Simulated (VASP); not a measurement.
## PrHg: magnetic anisotropy

Wanted: the easy axis and the anisotropy energy. The start is a cell from a database of measured crystal structures.

Program: VASP 6.6.1. Level of theory: PBEsol, spin-polarised from a ferromagnetic start (one magnetic atom a cell); plane waves and PAW (Hg, Pr), in the first sound run; inputs show where later runs differ. Results are calculated unless marked as measured.

### 1. Starting point

Symmetry: Pm-3m, No. 221, cubic system. Conventional cell: a = 3.799 Å, b = 3.799 Å, c = 3.799 Å, α = 90.00°, β = 90.00°, γ = 90.00°. Hg has 8 Pr at 3.29 Å nearest. Nearest to Pr lie 8 Hg at 3.29 Å. Farther neighbours are not listed.

### 2. Collinear ground state

The anisotropy comes from spin-orbit coupling, which is added later on top of this collinear state; its density is saved here.

Contents of INCAR:

```
SYSTEM = PrHg
PREC = Accurate
ENCUT = 410
EDIFF = 1E-07
NELM = 150
ISMEAR = 0
SIGMA = 0.1
LREAL = .FALSE.
ALGO = Normal
GGA = PS
NBANDS = 20
ISPIN = 2
MAGMOM = 0 2
LASPH = .TRUE.
LMAXMIX = 6
AMIX = 0.2
BMIX = 1E-04
AMIX_MAG = 0.8
BMIX_MAG = 1E-04
LORBIT = 11
LWAVE = .FALSE.
LCHARG = .TRUE.
KPAR = 4
```

Contents of POSCAR:

```
PrHg
1.0
    3.7990000000      0.0000000000      0.0000000000
    0.0000000000      3.7990000000      0.0000000000
    0.0000000000      0.0000000000      3.7990000000
Hg Pr
1 1
Direct
    0.0000000000      0.0000000000      0.0000000000
    0.5000000000      0.5000000000      0.5000000000
```

Contents of KPOINTS:

```
Automatic mesh
0
Gamma
7 7 7
0 0 0
```

The projector-augmented-wave data sets are Hg and Pr (PBE family, release 64).

Command:

```console
$ mpirun -np 4 vasp_std
```

Log:

```text
[banner, memory and clock lines left out]
running    4 mpi-ranks, on    1 nodes
 distrk:  each k-point on    1 cores,    4 groups
 distr:  one band on    1 cores,    1 groups

 POSCAR found type information on POSCAR HgPr
 POSCAR found :  2 types and       2 ions
|                                                                             |
|               ----> ADVICE to this user running VASP <----                  |
|                                                                             |
|     You enforced a specific xc type in the INCAR file but a different       |
|     [... a line on the potential file left out ...]
|     I HOPE YOU KNOW WHAT YOU ARE DOING!                                     |
|                                                                             |

 LDA part: xc-table for (Slater+PW92), standard interpolation
 POSCAR, INCAR and KPOINTS ok, starting setup
 FFT: planning ... GRIDC
 FFT: planning ... GRID_SOFT
 FFT: planning ... GRID
 WAVECAR not read
 entering main loop
       N       E                     dE             d eps       ncg     rms          rms(c)
DAV:   1     0.194426686775E+03    0.19443E+03   -0.94868E+03  1796   0.196E+03
DAV:   2     0.143624435344E+02   -0.18006E+03   -0.16970E+03  2128   0.335E+02
DAV:   3    -0.772661707117E+01   -0.22089E+02   -0.20328E+02  2604   0.148E+02
DAV:   4    -0.921557954145E+01   -0.14890E+01   -0.14269E+01  3032   0.268E+01
DAV:   5    -0.929352230025E+01   -0.77943E-01   -0.77223E-01  2392   0.450E+00    0.375E+01
DAV:   6    -0.133875012706E+02   -0.40940E+01   -0.11534E+02  2172   0.503E+01    0.469E+01
DAV:   7    -0.743933965162E+01    0.59482E+01   -0.93143E+00  2620   0.520E+01    0.222E+01
DAV:   8    -0.773552717004E+01   -0.29619E+00   -0.19492E+00  2836   0.164E+01    0.177E+01
DAV:   9    -0.748546741945E+01    0.25006E+00   -0.17843E+00  2396   0.983E+00    0.333E+00
DAV:  10    -0.748957103383E+01   -0.41036E-02   -0.13733E-01  2596   0.405E+00    0.308E+00
DAV:  11    -0.749648719401E+01   -0.69162E-02   -0.15925E-02  2920   0.911E-01    0.205E+00
DAV:  12    -0.749369578748E+01    0.27914E-02   -0.71886E-03  2704   0.929E-01    0.130E+00
DAV:  13    -0.749238385221E+01    0.13119E-02   -0.91998E-03  2736   0.687E-01    0.759E-01
DAV:  14    -0.749509527160E+01   -0.27114E-02   -0.52879E-03  2668   0.788E-01    0.372E-01
DAV:  15    -0.749639819066E+01   -0.13029E-02   -0.18639E-03  2696   0.339E-01    0.253E-01
DAV:  16    -0.749570368372E+01    0.69451E-03   -0.28381E-03  2628   0.666E-01    0.467E-01
DAV:  17    -0.749655398538E+01   -0.85030E-03   -0.46150E-04  2548   0.271E-01    0.243E-01
DAV:  18    -0.749666853626E+01   -0.11455E-03   -0.55416E-04  2692   0.265E-01    0.423E-02
DAV:  19    -0.749667223515E+01   -0.36989E-05   -0.16577E-05  2808   0.320E-02    0.365E-02
DAV:  20    -0.749667295107E+01   -0.71592E-06   -0.17923E-06  2584   0.119E-02    0.137E-02
DAV:  21    -0.749667332362E+01   -0.37255E-06   -0.51280E-07  2336   0.802E-03    0.829E-03
DAV:  22    -0.749667334478E+01   -0.21162E-07   -0.16181E-07  1768   0.646E-03
   1 F= -.74966733E+01 E0= -.74574176E+01  d E =-.785115E-01  mag=     2.5860
```

Run time: 29 s. Hardware: 4 MPI ranks of Intel Xeon Platinum 8259CL at 2.50GHz (Skylake/Cascade Lake), shared host; peak memory 0.74 GiB; 1.9 min of CPU time.

Lines that name or quote the potential files are left out of all logs, and their timing lines are given in words.

From OUTCAR (step 2):

```text
ion  position               nearest neighbor table
   1  0.000  0.000  0.000-   2 3.29   2 3.29   2 3.29   2 3.29   2 3.29   2 3.29   2 3.29   2 3.29

  LATTYP: Found a simple cubic cell.
 ALAT       =     3.7990000000

 Subroutine GETGRP returns: Found 48 space group operations
 (whereof 48 operations were pure point group operations)

The static configuration has the point symmetry O_h .

 Found     20 irreducible k-points:

   k-points           NKPTS =     20   k-points in BZ     NKDIM =     20   number of bands    NBANDS=     20

   dimension x,y,z NGX =    28 NGY =   28 NGZ =   28
   dimension x,y,z NGXF=    56 NGYF=   56 NGZF=   56

   ENCUT  =  410.0 eV  30.13 Ry    5.49 a.u.   6.27  6.27  6.27*2*pi/ulx,y,z

   NELECT =      25.0000    total number of electrons

 k-points in reciprocal lattice and weights: Automatic mesh
   0.00000000  0.00000000  0.00000000       0.003
   0.14285714  0.00000000  0.00000000       0.017
   0.28571429  0.00000000  0.00000000       0.017
   0.42857143  0.00000000  0.00000000       0.017
   0.14285714  0.14285714  0.00000000       0.035
   0.28571429  0.14285714  0.00000000       0.070
   0.42857143  0.14285714  0.00000000       0.070
   0.28571429  0.28571429  0.00000000       0.035
   0.42857143  0.28571429  0.00000000       0.070
[...]
0.42857143  0.42857143  0.28571429       0.070
   0.42857143  0.42857143  0.42857143       0.023

 average (electrostatic) potential at core
       1 -38.3475       2 -74.0933

 E-fermi :   5.2500

 spin component 1
 k-point     1 :       0.0000    0.0000    0.0000
  band No.  band energies     occupation
    ...
     10      -1.8436      1.00000
     11       5.2164      0.68249
     12       5.2380      0.56725
     13       5.2380      0.56707
     14       5.2380      0.56707
     15       5.2791      0.33996
     16       5.2791      0.33995
     17       5.6207      0.00000
     18       5.6207      0.00000
     19       5.6207      0.00000
    ...

 k-point     2 :       0.1429    0.0000    0.0000
  band No.  band energies     occupation
    ...
      9      -1.8362      1.00000
     10      -1.7275      1.00000
     11       5.1586      0.90179
     12       5.2226      0.65065
     13       5.2492      0.50417
     14       5.2562      0.46487
     15       5.2562      0.46469
     16       5.2836      0.31741
     17       5.6162      0.00000
     18       5.6384      0.00000
    ...

 k-point     3 :       0.2857    0.0000    0.0000
  band No.  band energies     occupation
    ...
     10      -0.8512      1.00000
     11       4.2604      1.00000
     12       5.1789      0.84255
     13       5.2283      0.62043
     14       5.2366      0.57488
     15       5.3149      0.17917
     16       5.3150      0.17905
     17       5.6061      0.00000
     18       5.6807      0.00000
     19       5.6807      0.00000
    ...

 k-point     4 :       0.4286    0.0000    0.0000
  band No.  band energies     occupation
    ...
     10       0.3624      1.00000
     11       2.6496      1.00000
     12       5.1194      0.96763
     13       5.2293      0.61506
     14       5.2485      0.50827
     15       5.4053      0.01400
     16       5.4054      0.01398
     17       5.5983      0.00000
     18       5.7306      0.00000
     19       5.7306      0.00000
    ...

 k-point     5 :       0.1429    0.1429    0.0000
  band No.  band energies     occupation
    ...
     10      -1.3929      1.00000
     11       5.0915      0.98749
     12       5.2048      0.73841
     13       5.2070      0.72832
     14       5.2452      0.52697
     15       5.2933      0.27018
     16       5.4066      0.01336
     17       5.6302      0.00000
     18       5.6437      0.00000
     19       5.6563      0.00000
    ...

 k-point     6 :       0.2857    0.1429    0.0000
  band No.  band energies     occupation
    ...
     10      -0.6040      1.00000
     11       4.3039      1.00000
     12       5.1910      0.79788
     13       5.1979      0.76904
     14       5.2230      0.64879
     15       5.3598      0.06015
     16       5.4243      0.00686
     17       5.6276      0.00000
     18       5.6988      0.00000
     19       5.7003      0.00000
    ...

  Total       -0.5156672     -0.5156672     -0.5156672      0.0000000     -0.0000000     -0.0000000
  in kB      -15.0685757    -15.0685757    -15.0685757      0.0000000     -0.0000000     -0.0000000
  external PRESSURE =     -15.0685757 kB  Pullay stress =       0.0000000 kB

  energy-cutoff  :      410.00
  volume of cell :       54.83
      direct lattice vectors                 reciprocal lattice vectors
     3.799000000  0.000000000  0.000000000     0.263227165  0.000000000  0.000000000
     0.000000000  3.799000000  0.000000000     0.000000000  0.263227165  0.000000000
     0.000000000  0.000000000  3.799000000     0.000000000  0.000000000  0.263227165

 POSITION                                       TOTAL-FORCE (eV/Angst)
 -----------------------------------------------------------------------------------
      0.00000      0.00000      0.00000         0.000000      0.000000      0.000000
      1.89950      1.89950      1.89950         0.000000      0.000000      0.000000
 -----------------------------------------------------------------------------------
    total drift:                               -0.000000      0.000000      0.000000

  FREE ENERGIE OF THE ION-ELECTRON SYSTEM (eV)
  ---------------------------------------------------
  free  energy   TOTEN  =        -7.4966733448 eV

  energy  without entropy=       -7.4181618519  energy(sigma->0) =       -7.45741760

 total charge
# of ion       s       p       d       f       tot
--------------------------------------------------
    1        0.918   0.434   9.219   0.000  10.570
    2        1.966   5.325   0.475   2.203   9.969
--------------------------------------------------
tot          2.884   5.760   9.693   2.203  20.539

 magnetization (x)
# of ion       s       p       d       f       tot
--------------------------------------------------
    1       -0.012   0.027   0.002   0.000   0.017
    2       -0.012  -0.035   0.104   2.115   2.173
--------------------------------------------------
tot         -0.024  -0.008   0.107   2.115   2.190

[... 6 further parts left out ...]
```

The cell holds one magnetic atom, so no antiferromagnetic order fits into it. The k-mesh is coarse for a metal. The PAW data sets were made with PBE, which is usual practice but a small mismatch for other functionals.

Numbers from this step:

| Property | Result |
| --- | --- |
| electronic cycles | 22 |
| electrons | 25 |
| free energy (TOTEN) | -7.497 eV |
| energy at zero smearing | -7.457 eV |
| Fermi energy | 5.25 eV |
| moment of the cell, from the last line of the log | 2.586 μB |
| metallic | yes |

Spin moment in the PAW sphere by atom:

| atom | spin moment in the PAW sphere (μB) |
| --- | --- |
| Hg1 | 0.02 |
| Pr2 | 2.17 |

Spin density in the ac plane at fractional y = 0.000, with atoms of Hg within 0.2 Å of it.

Values in units of 1e-2 e/Å³, 14 rows by 14 columns, each cell a mean:
```
0.2 0.1 0.2 0.2 0.1 0.2 0.2 0.2 0.2 0.1 0.1 0.2 0.1 0.1
0.3 0.1 0.0 0.1 0.2 0.3 0.3 0.3 0.3 0.3 0.2 0.1 0.0 0.1
0.3 0.1 0.1 0.3 0.4 0.5 0.5 0.5 0.5 0.5 0.4 0.2 0.1 0.2
0.1 0.1 0.2 0.4 0.6 0.7 0.8 0.9 0.8 0.7 0.6 0.4 0.2 0.1
0.1 0.2 0.3 0.5 0.8 1.0 1.2 1.3 1.2 1.0 0.7 0.5 0.3 0.1
0.2 0.2 0.3 0.6 0.9 1.3 1.7 1.8 1.5 1.2 0.8 0.5 0.3 0.2
0.2 0.2 0.3 0.6 1.0 1.5 1.9 2.1 1.8 1.3 0.9 0.5 0.3 0.2
0.2 0.2 0.3 0.6 0.9 1.3 1.8 1.9 1.7 1.2 0.8 0.5 0.3 0.2
0.1 0.2 0.3 0.5 0.8 1.1 1.3 1.5 1.3 1.0 0.7 0.5 0.3 0.2
0.1 0.1 0.2 0.5 0.6 0.8 0.9 1.0 0.9 0.8 0.6 0.4 0.2 0.1
0.2 0.1 0.1 0.3 0.5 0.5 0.6 0.6 0.6 0.5 0.4 0.3 0.1 0.2
0.4 0.1 0.0 0.1 0.2 0.3 0.3 0.3 0.3 0.3 0.2 0.1 0.0 0.2
0.2 0.1 0.1 0.1 0.1 0.2 0.2 0.2 0.2 0.2 0.1 0.1 0.1 0.1
0.2 0.2 0.4 0.2 0.1 0.1 0.2 0.2 0.2 0.1 0.1 0.3 0.3 0.2
```
Columns run along a (3.8 Å), rows up along c (3.8 Å). Atoms in or near the plane, at fractional coordinates: Hg at (0.00, 0.00).

Valence density in the ac plane at fractional y = 0.000, with atoms of Hg within 0.2 Å of it. It is the smooth field of the valence electrons, not physical close to the nuclei.

Values in e/Å³, 14 rows by 14 columns, each cell a mean:
```
4.6 3.8 2.6 1.1 0.5 0.2 0.1 0.1 0.1 0.2 0.5 1.6 2.9 4.1
3.2 2.7 1.8 0.8 0.3 0.2 0.1 0.1 0.1 0.2 0.4 1.1 2.0 2.9
1.8 1.5 0.9 0.4 0.2 0.1 0.1 0.1 0.1 0.2 0.3 0.6 1.1 1.6
0.6 0.5 0.4 0.2 0.2 0.1 0.1 0.1 0.1 0.1 0.2 0.3 0.4 0.5
0.3 0.2 0.2 0.1 0.1 0.1 0.1 0.1 0.1 0.1 0.1 0.2 0.2 0.2
0.1 0.1 0.1 0.1 0.1 0.1 0.1 0.1 0.1 0.1 0.1 0.1 0.1 0.1
0.1 0.1 0.1 0.1 0.1 0.1 0.1 0.1 0.1 0.1 0.1 0.1 0.1 0.1
0.1 0.1 0.1 0.1 0.1 0.1 0.1 0.1 0.1 0.1 0.1 0.1 0.1 0.1
0.2 0.2 0.2 0.1 0.1 0.1 0.1 0.1 0.1 0.1 0.1 0.1 0.2 0.2
0.5 0.4 0.3 0.2 0.1 0.1 0.1 0.1 0.1 0.1 0.2 0.2 0.3 0.5
1.3 1.1 0.7 0.3 0.2 0.1 0.1 0.1 0.1 0.1 0.2 0.4 0.8 1.1
2.9 2.4 1.6 0.7 0.3 0.2 0.1 0.1 0.1 0.2 0.4 0.9 1.8 2.6
4.3 3.6 2.4 1.1 0.4 0.2 0.1 0.1 0.1 0.2 0.5 1.5 2.7 3.8
5.3 4.3 2.9 1.3 0.5 0.2 0.1 0.1 0.1 0.3 0.6 1.8 3.2 4.6
```
Columns run along a (3.8 Å), rows up along c (3.8 Å). Atoms in or near the plane, at fractional coordinates: Hg at (0.00, 0.00).

(Continued in part 2 of 2.)

[Lines on the potential files, build, host, timing and source positions are cut from VASP's logs without a mark.]

[Logs are printed without paths, hosts, clocks, repeated set-up lines and the standing remarks that a program may print on its own settings, such as how far it seeks lower states.]

[Hosts, paths, dates, database ids (printed as entryN), source tags and the programs' standing remarks are cut or masked in the printed files.]

[Runs that stopped without an error message from VASP are left out.]

[In band tables of VASP the shares of atoms and orbitals are scaled to a sum of 1 inside the atoms' spheres.]
